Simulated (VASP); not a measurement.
# Mg4Te3S (P1) in VASP: notebook, part 2 of 3

VASP 6.6.1. The steps go on from the part before.

## Step 4: Single point, PBEsol

Input file INCAR:

```
  PREC = Accurate
  ENCUT = 520
  EDIFF = 1E-6
  ISMEAR = -1
  SIGMA = 0.05
  LREAL = Auto
  LASPH = True
  NELM = 100
  ALGO = Normal
  ISIF = 2
  LWAVE = False
  LCHARG = True
  GGA = PS
  LELF = True
  LVHAR = True
  NBANDS = 86
```

Input file KPOINTS:

```
Automatic mesh
0
Gamma
  1 1 1
```

Input file POSCAR:

```
Mg4Te3S
1.0
    9.0075800000      0.0000000000      0.0000000000
    0.0000000000      9.0736800000      0.0000000000
    0.0000000000      0.0000000000     12.6295610000
Mg Te S
16 12 4
Direct
    0.0662553094      0.4029456626      0.5466698328
    0.2409193146      0.0114286596      0.2359306076
    0.0497247873      0.6662346479      0.3845185118
    0.4895099461      0.4583476605      0.1418734982
    0.0256894749      0.4226179455      0.9769698250
    0.2078471687      0.0430255420      0.8642897406
   -0.0068608883      0.7768402677      1.0482232914
    0.3268247409      0.6252369491      0.7421239741
    0.5539556684      0.2587042964      0.4900803757
    0.7890909656      0.1210423996      0.2670797504
    0.4937952258      0.7200496381      0.3688568431
    0.8061099652      0.5218059266      0.2376487987
    0.4705037313      0.2796880648      0.8547486330
    0.8669920223     -0.1048527169      0.7798054105
    0.6640518319      0.7320513838      0.9665339912
    0.7183283412      0.5113691468      0.7300412105
    0.2615796918      0.2583516280      0.0607146994
    0.0176073929     -0.0318503628      0.3744944104
    0.2538084591      0.6905246824      0.1801646154
    0.1691020230      0.2918330821      0.7584111593
   -0.0934657255      0.0417471191      0.9644832469
    0.2865031451      0.6251157193      0.5365982238
    0.7472484285      0.3228458575      0.0885303931
    0.5252021076      0.0144483826      0.3490303424
    0.7283754349      0.8075334374      0.1729434618
    0.6668494757      0.2207483623      0.6789705517
    0.4697821168     -0.0638880807      0.8337977860
    0.8186882603      0.7268274834      0.6020953539
   -0.0432857660      0.4164903325      0.3596482886
   -0.0420756740      0.6363900865      0.8908385652
    0.5661343002      0.4637148324      0.3320384612
    0.5329622385      0.5259938636      0.8460547441
```

The run is started by

```console
> cat potpaw_PBE.64/Mg/POTCAR potpaw_PBE.64/Te/POTCAR potpaw_PBE.64/S/POTCAR > POTCAR
> mpirun -np 1 vasp_gam > vasp.out
```

Run time: 2.4 min. Hardware: 1 thread of Intel Xeon 6975P-C (Granite Rapids), shared host; peak memory 0.83 GiB.

The run converged. Its results:

| Item | Value |
| --- | --- |
| Free energy | -105.4230 eV |
| Pressure | -0.5 GPa |
| Largest force | 2.353 eV/Å |
| Band gap on the k mesh | 0.98 eV, direct |

Forces in eV/Å, atoms in the order of the input:
```
Mg  -0.272  0.138 -0.063
Mg   0.433 -0.032 -0.287
Mg   0.287  0.251 -0.040
Mg  -0.943  0.087  0.532
Mg   0.089 -1.221  0.043
Mg  -0.935  0.071  1.105
Mg   0.397  0.175  0.622
Mg   0.171  0.124  0.779
Mg  -0.241  0.495 -1.054
Mg   0.379 -0.046 -0.164
Mg  -0.076 -0.825 -0.086
Mg  -0.934  0.412  0.165
Mg  -0.460 -1.153 -0.054
Mg  -0.229 -0.311 -0.493
Mg  -0.348 -0.029 -0.526
Mg   1.418 -0.116 -1.040
Te   0.446 -0.383 -0.220
Te  -0.146  0.467  0.013
Te  -0.267  0.235  0.228
Te  -0.330  1.279 -0.569
Te   0.810 -0.196 -0.632
Te  -0.001 -0.161 -0.823
Te   0.455 -0.038 -0.662
Te  -0.671  1.015  0.355
Te   0.153 -0.604 -0.084
Te   0.528 -0.121  0.111
Te   0.570 -0.976 -0.079
Te   0.310  0.008 -0.120
S    1.110 -0.388  1.404
S   -0.636  0.489 -0.335
S   -0.172 -0.069  0.329
S   -0.896  1.423  1.645
```

Stress tensor (GPa, compression positive):
```
 0.04 -0.26 -0.91
-0.26 -0.22  0.38
-0.91  0.38 -1.41
```

Levels at points of the mesh, in eV from the valence-band top:
| k point | band 60 | band 61 | band 62 | band 63 | band 64 | band 65 | band 66 | band 67 | band 68 | band 69 |
| --- | --- | --- | --- | --- | --- | --- | --- | --- | --- | --- |
| (0.00, 0.00, 0.00) | -0.39 | -0.28 | -0.16 | -0.07 | 0.00 | 0.98 | 1.84 | 2.03 | 2.09 | 2.34 |

Caveat: the k mesh is coarse (spacing up to 0.70 Å⁻¹), so the values aren't converged; the PAW data sets were made with another functional, which shifts forces and pressure a little; spin-orbit coupling is left out, which moves the levels of the heavy elements; an odd mesh through Γ misses points on the zone boundary, where band edges often lie.

## Step 5: Single point, PBEsol

Input file INCAR:

```
SYSTEM = Mg4Te3S
PREC = Accurate
ENCUT = 520
EDIFF = 1E-6
ISMEAR = -1
SIGMA = 0.05
LREAL = Auto
LASPH = .TRUE.
NELM = 60
ALGO = Normal
ISIF = 2
LWAVE = .FALSE.
LCHARG = .FALSE.
GGA = PS
NBANDS = 86
```

Input file KPOINTS:

```
regular mesh
0
G
  1 1 1
  0 0 0
```

Input file POSCAR:

```
Mg4Te3S
1.0
    9.0075800000      0.0000000000      0.0000000000
    0.0000000000      9.0736800000      0.0000000000
    0.0000000000      0.0000000000     12.6295610000
Mg Te S
16 12 4
Direct
    0.1010815336      0.4112554113      0.5366378135
    0.2259874461     -0.0153631162      0.2228581025
    0.0529553998      0.6956383738      0.3764422215
    0.4725242518      0.4488807187      0.1507099099
    0.0238354808      0.4183859250      0.9969705202
    0.2007087364      0.0482604632      0.8620648018
   -0.0175407823      0.7419812028      1.0768386961
    0.3576987382      0.5884271872      0.7579519193
    0.5411664398      0.3147895892      0.4672292251
    0.7684083849      0.1021195369      0.2871279532
    0.4904535957      0.7358095062      0.3891425838
    0.8398038097      0.5344909673      0.2420590866
    0.4620774947      0.2726457182      0.8484538774
    0.8202203033     -0.0662134878      0.7555131964
    0.6741211291      0.7372312006      0.9473567609
    0.7266657637      0.5040402571      0.7421556458
    0.2644439461      0.2603243667      0.0533431051
    0.0108353187     -0.0393004823      0.3744310669
    0.2698171984      0.6959690004      0.1726346624
    0.1748527351      0.2838760018      0.7660994709
   -0.0904571483      0.0497262412      0.9500013500
    0.2855483937      0.6239915889      0.5454187996
    0.7641675123      0.3161782210      0.0905890553
    0.5274002562      0.0101061532      0.3509385639
    0.7438068826      0.8175844861      0.1659044206
    0.6509295504      0.2271074140      0.6825019492
    0.4737565473     -0.0653538586      0.8383110070
    0.8291128139      0.7155090327      0.5991973909
   -0.0485368989      0.4209317499      0.3667427553
   -0.0586617049      0.6295901993      0.8732370032
    0.5634365723      0.4723441867      0.3303440238
    0.5610607955      0.5323969988      0.8655011841
```

The run is started by

```console
> cat potpaw_PBE.64/Mg/POTCAR potpaw_PBE.64/Te/POTCAR potpaw_PBE.64/S/POTCAR > POTCAR
> mpirun -np 1 vasp_gam > vasp.out
```

Run time: 2.2 min. Hardware: 1 thread of Intel Xeon 6975P-C (Granite Rapids), shared host; peak memory 0.85 GiB.

It converged, with:

| Item | Value |
| --- | --- |
| Free energy | -102.5555 eV |
| Pressure | 0.6 GPa |
| Largest force | 3.409 eV/Å |
| Band gap on the k mesh | 0.67 eV, direct |

Forces in eV/Å, atoms in the order of the input:
```
Mg  -1.263 -0.744  0.040
Mg   0.472  0.785 -0.024
Mg   0.455 -2.401  0.565
Mg   0.256 -0.226 -0.068
Mg  -0.517 -0.105 -1.067
Mg  -0.492 -1.594  1.446
Mg   1.225  0.485 -1.859
Mg  -0.644  0.372 -0.128
Mg   0.036 -0.918  1.305
Mg   1.977  0.794 -1.384
Mg   0.190 -1.795  0.113
Mg  -2.475  0.284 -1.575
Mg   0.074 -0.340  0.415
Mg  -0.258  0.007 -0.321
Mg   0.602  0.638  0.378
Mg   2.466  0.165 -1.506
Te   0.696 -0.678  0.266
Te   0.201  2.415  0.088
Te  -0.584 -0.231  0.330
Te  -0.437  2.868 -1.790
Te   0.718 -1.003 -0.374
Te   0.988  0.716 -0.371
Te  -0.398  0.560  0.669
Te  -2.470  1.343  0.710
Te  -1.113 -0.625  0.457
Te   0.274 -0.115 -1.350
Te   0.190 -0.762 -0.016
Te  -0.152  0.085 -0.033
S    2.062 -0.559  2.508
S   -0.012 -0.113  1.451
S    0.114  1.226 -0.587
S   -2.179 -0.537  1.716
```

Stress tensor (GPa, compression positive):
```
 1.50 -0.03 -1.32
-0.03  1.12 -0.17
-1.32 -0.17 -0.94
```

Levels at points of the mesh, in eV from the valence-band top:
```
           k point  band 61  band 62  band 63  band 64  band 65  band 66  band 67  band 68
(0.00, 0.00, 0.00)    -0.41    -0.24    -0.14     0.00     0.67     1.47     1.62     1.81
```

Caveat: the k mesh is coarse (spacing up to 0.70 Å⁻¹), so the values aren't converged; the PAW data sets were made with another functional, which shifts forces and pressure a little; spin-orbit coupling is left out, which moves the levels of the heavy elements; an odd mesh through Γ misses points on the zone boundary, where band edges often lie.

## Step 6: Single point, PBEsol

Input file INCAR:

```
  PREC = Accurate
  ENCUT = 520
  EDIFF = 1E-6
  ISMEAR = -1
  SIGMA = 0.05
  LREAL = Auto
  LASPH = T
  NELM = 100
  ALGO = Normal
  ISIF = 2
  LWAVE = F
  LCHARG = T
  GGA = PS
  LELF = T
  LVHAR = T
  NBANDS = 86
```

Input file KPOINTS:

```
regular mesh
0
Gamma
  1 1 1
```

Input file POSCAR:

```
Mg4Te3S
1.0
    9.0075800000      0.0000000000      0.0000000000
    0.0000000000      9.0736800000      0.0000000000
    0.0000000000      0.0000000000     12.6295610000
Mg Te S
16 12 4
Direct
    0.0420645723      0.4582705143      0.5302955503
    0.2599588347     -0.0151206567      0.2308868851
    0.0439074646      0.6817300147      0.3587060548
    0.4746002811      0.4536968463      0.1470597434
    0.0256894749      0.4370553072      0.9945159614
    0.1720106843      0.0447558212      0.8698006209
   -0.0134109272      0.7781517532      1.0896657453
    0.3563887304      0.5985553822      0.7536920721
    0.5476498682      0.3081770572      0.4847436898
    0.7958075310      0.1022297458      0.2786399306
    0.4720801814      0.7239179693      0.4137594331
    0.7883582494      0.5566098871      0.2428033722
    0.4603900271      0.2540755239      0.8419215838
    0.8427568781     -0.0456815757      0.7309676085
    0.6789281916      0.7723768085      0.9423447102
    0.7366906539      0.5230182241      0.7442538977
    0.2808523488      0.2500529003      0.0540319652
    0.0244682812     -0.0250945592      0.3741697752
    0.2763450338      0.7014022976      0.1817561196
    0.1724103477      0.2857385317      0.7667012337
   -0.0933103009      0.0410858659      0.9532081123
    0.2754346895      0.6151638585      0.5424970828
    0.7514337924      0.3083864540      0.0915233712
    0.5332175790      0.0078138087      0.3465282760
    0.7358025130      0.8211993370      0.1629668680
    0.6512070945      0.2319455833      0.6703637601
    0.4802288739     -0.0668086157      0.8426500335
    0.8444554475      0.7174046252      0.6031088492
   -0.0546539692      0.4347078583      0.3670832264
   -0.0597496775      0.6416801121      0.8911869542
    0.5878715482      0.4736226096      0.3241126117
    0.5606611321      0.5359236826      0.8900705258
```

Potentials or basis: VASP PAW PBE potentials, release 64 (Mg, Te, S).

The run is started by

```console
> cat potpaw_PBE.64/Mg/POTCAR potpaw_PBE.64/Te/POTCAR potpaw_PBE.64/S/POTCAR > POTCAR
> mpirun -np 1 vasp_gam > vasp.out
```

It took 2.1 min on 1 thread of Intel Xeon 6975P-C (Granite Rapids), shared host; peak memory 0.86 GiB.

It converged, with:

```yaml
Free_energy: -103.7160 eV
Pressure: 0.2 GPa
Largest_force: 3.171 eV/Å
Band_gap_on_the_k_mesh: 0.64 eV, direct
```

Forces in eV/Å, atoms in the order of the input:
```
Mg  -0.828 -0.670  1.464
Mg   0.229  1.199  0.085
Mg   0.644  0.137  0.063
Mg   0.151 -0.311 -0.192
Mg  -0.179 -0.885 -0.259
Mg   0.948 -0.906  0.790
Mg   1.665 -0.011 -1.781
Mg   0.229 -0.011  0.891
Mg  -0.286  0.077 -1.265
Mg   0.138  0.556 -1.078
Mg   0.986 -0.329 -1.083
Mg   0.670 -0.840 -0.901
Mg   0.065  0.218  0.689
Mg  -0.344  0.345  0.575
Mg   0.939 -0.547  0.459
Mg   0.510 -0.239  0.751
Te  -0.281 -0.304  0.092
Te   0.759  0.237  0.151
Te  -0.771 -0.655  0.106
Te  -0.320  2.122 -1.274
Te  -0.186 -0.572 -0.574
Te   0.911  0.236  0.366
Te   0.403  0.725  0.513
Te  -1.175  0.794  0.897
Te  -1.465  0.024  0.622
Te   0.765  0.128  0.050
Te  -0.998  0.049 -0.653
Te  -0.109 -0.112 -0.595
S    0.432  0.021 -0.532
S    0.179  0.129  0.666
S   -2.532 -0.012  1.909
S   -1.149 -0.590 -0.950
```

Stress tensor (GPa, compression positive):
```
 1.91  0.45 -1.21
 0.45 -0.48 -0.42
-1.21 -0.42 -0.80
```

Levels at points of the mesh, in eV from the valence-band top:
| k point | band 61 | band 62 | band 63 | band 64 | band 65 | band 66 | band 67 | band 68 |
| --- | --- | --- | --- | --- | --- | --- | --- | --- |
| (0.00, 0.00, 0.00) | -0.62 | -0.55 | -0.36 | 0.00 | 0.64 | 1.34 | 1.68 | 1.84 |

Caveat: the k mesh is coarse (spacing up to 0.70 Å⁻¹), so the values aren't converged; the PAW data sets were made with another functional, which shifts forces and pressure a little; spin-orbit coupling is left out, which moves the levels of the heavy elements; an odd mesh through Γ misses points on the zone boundary, where band edges often lie.

[end of part 2 of 3]
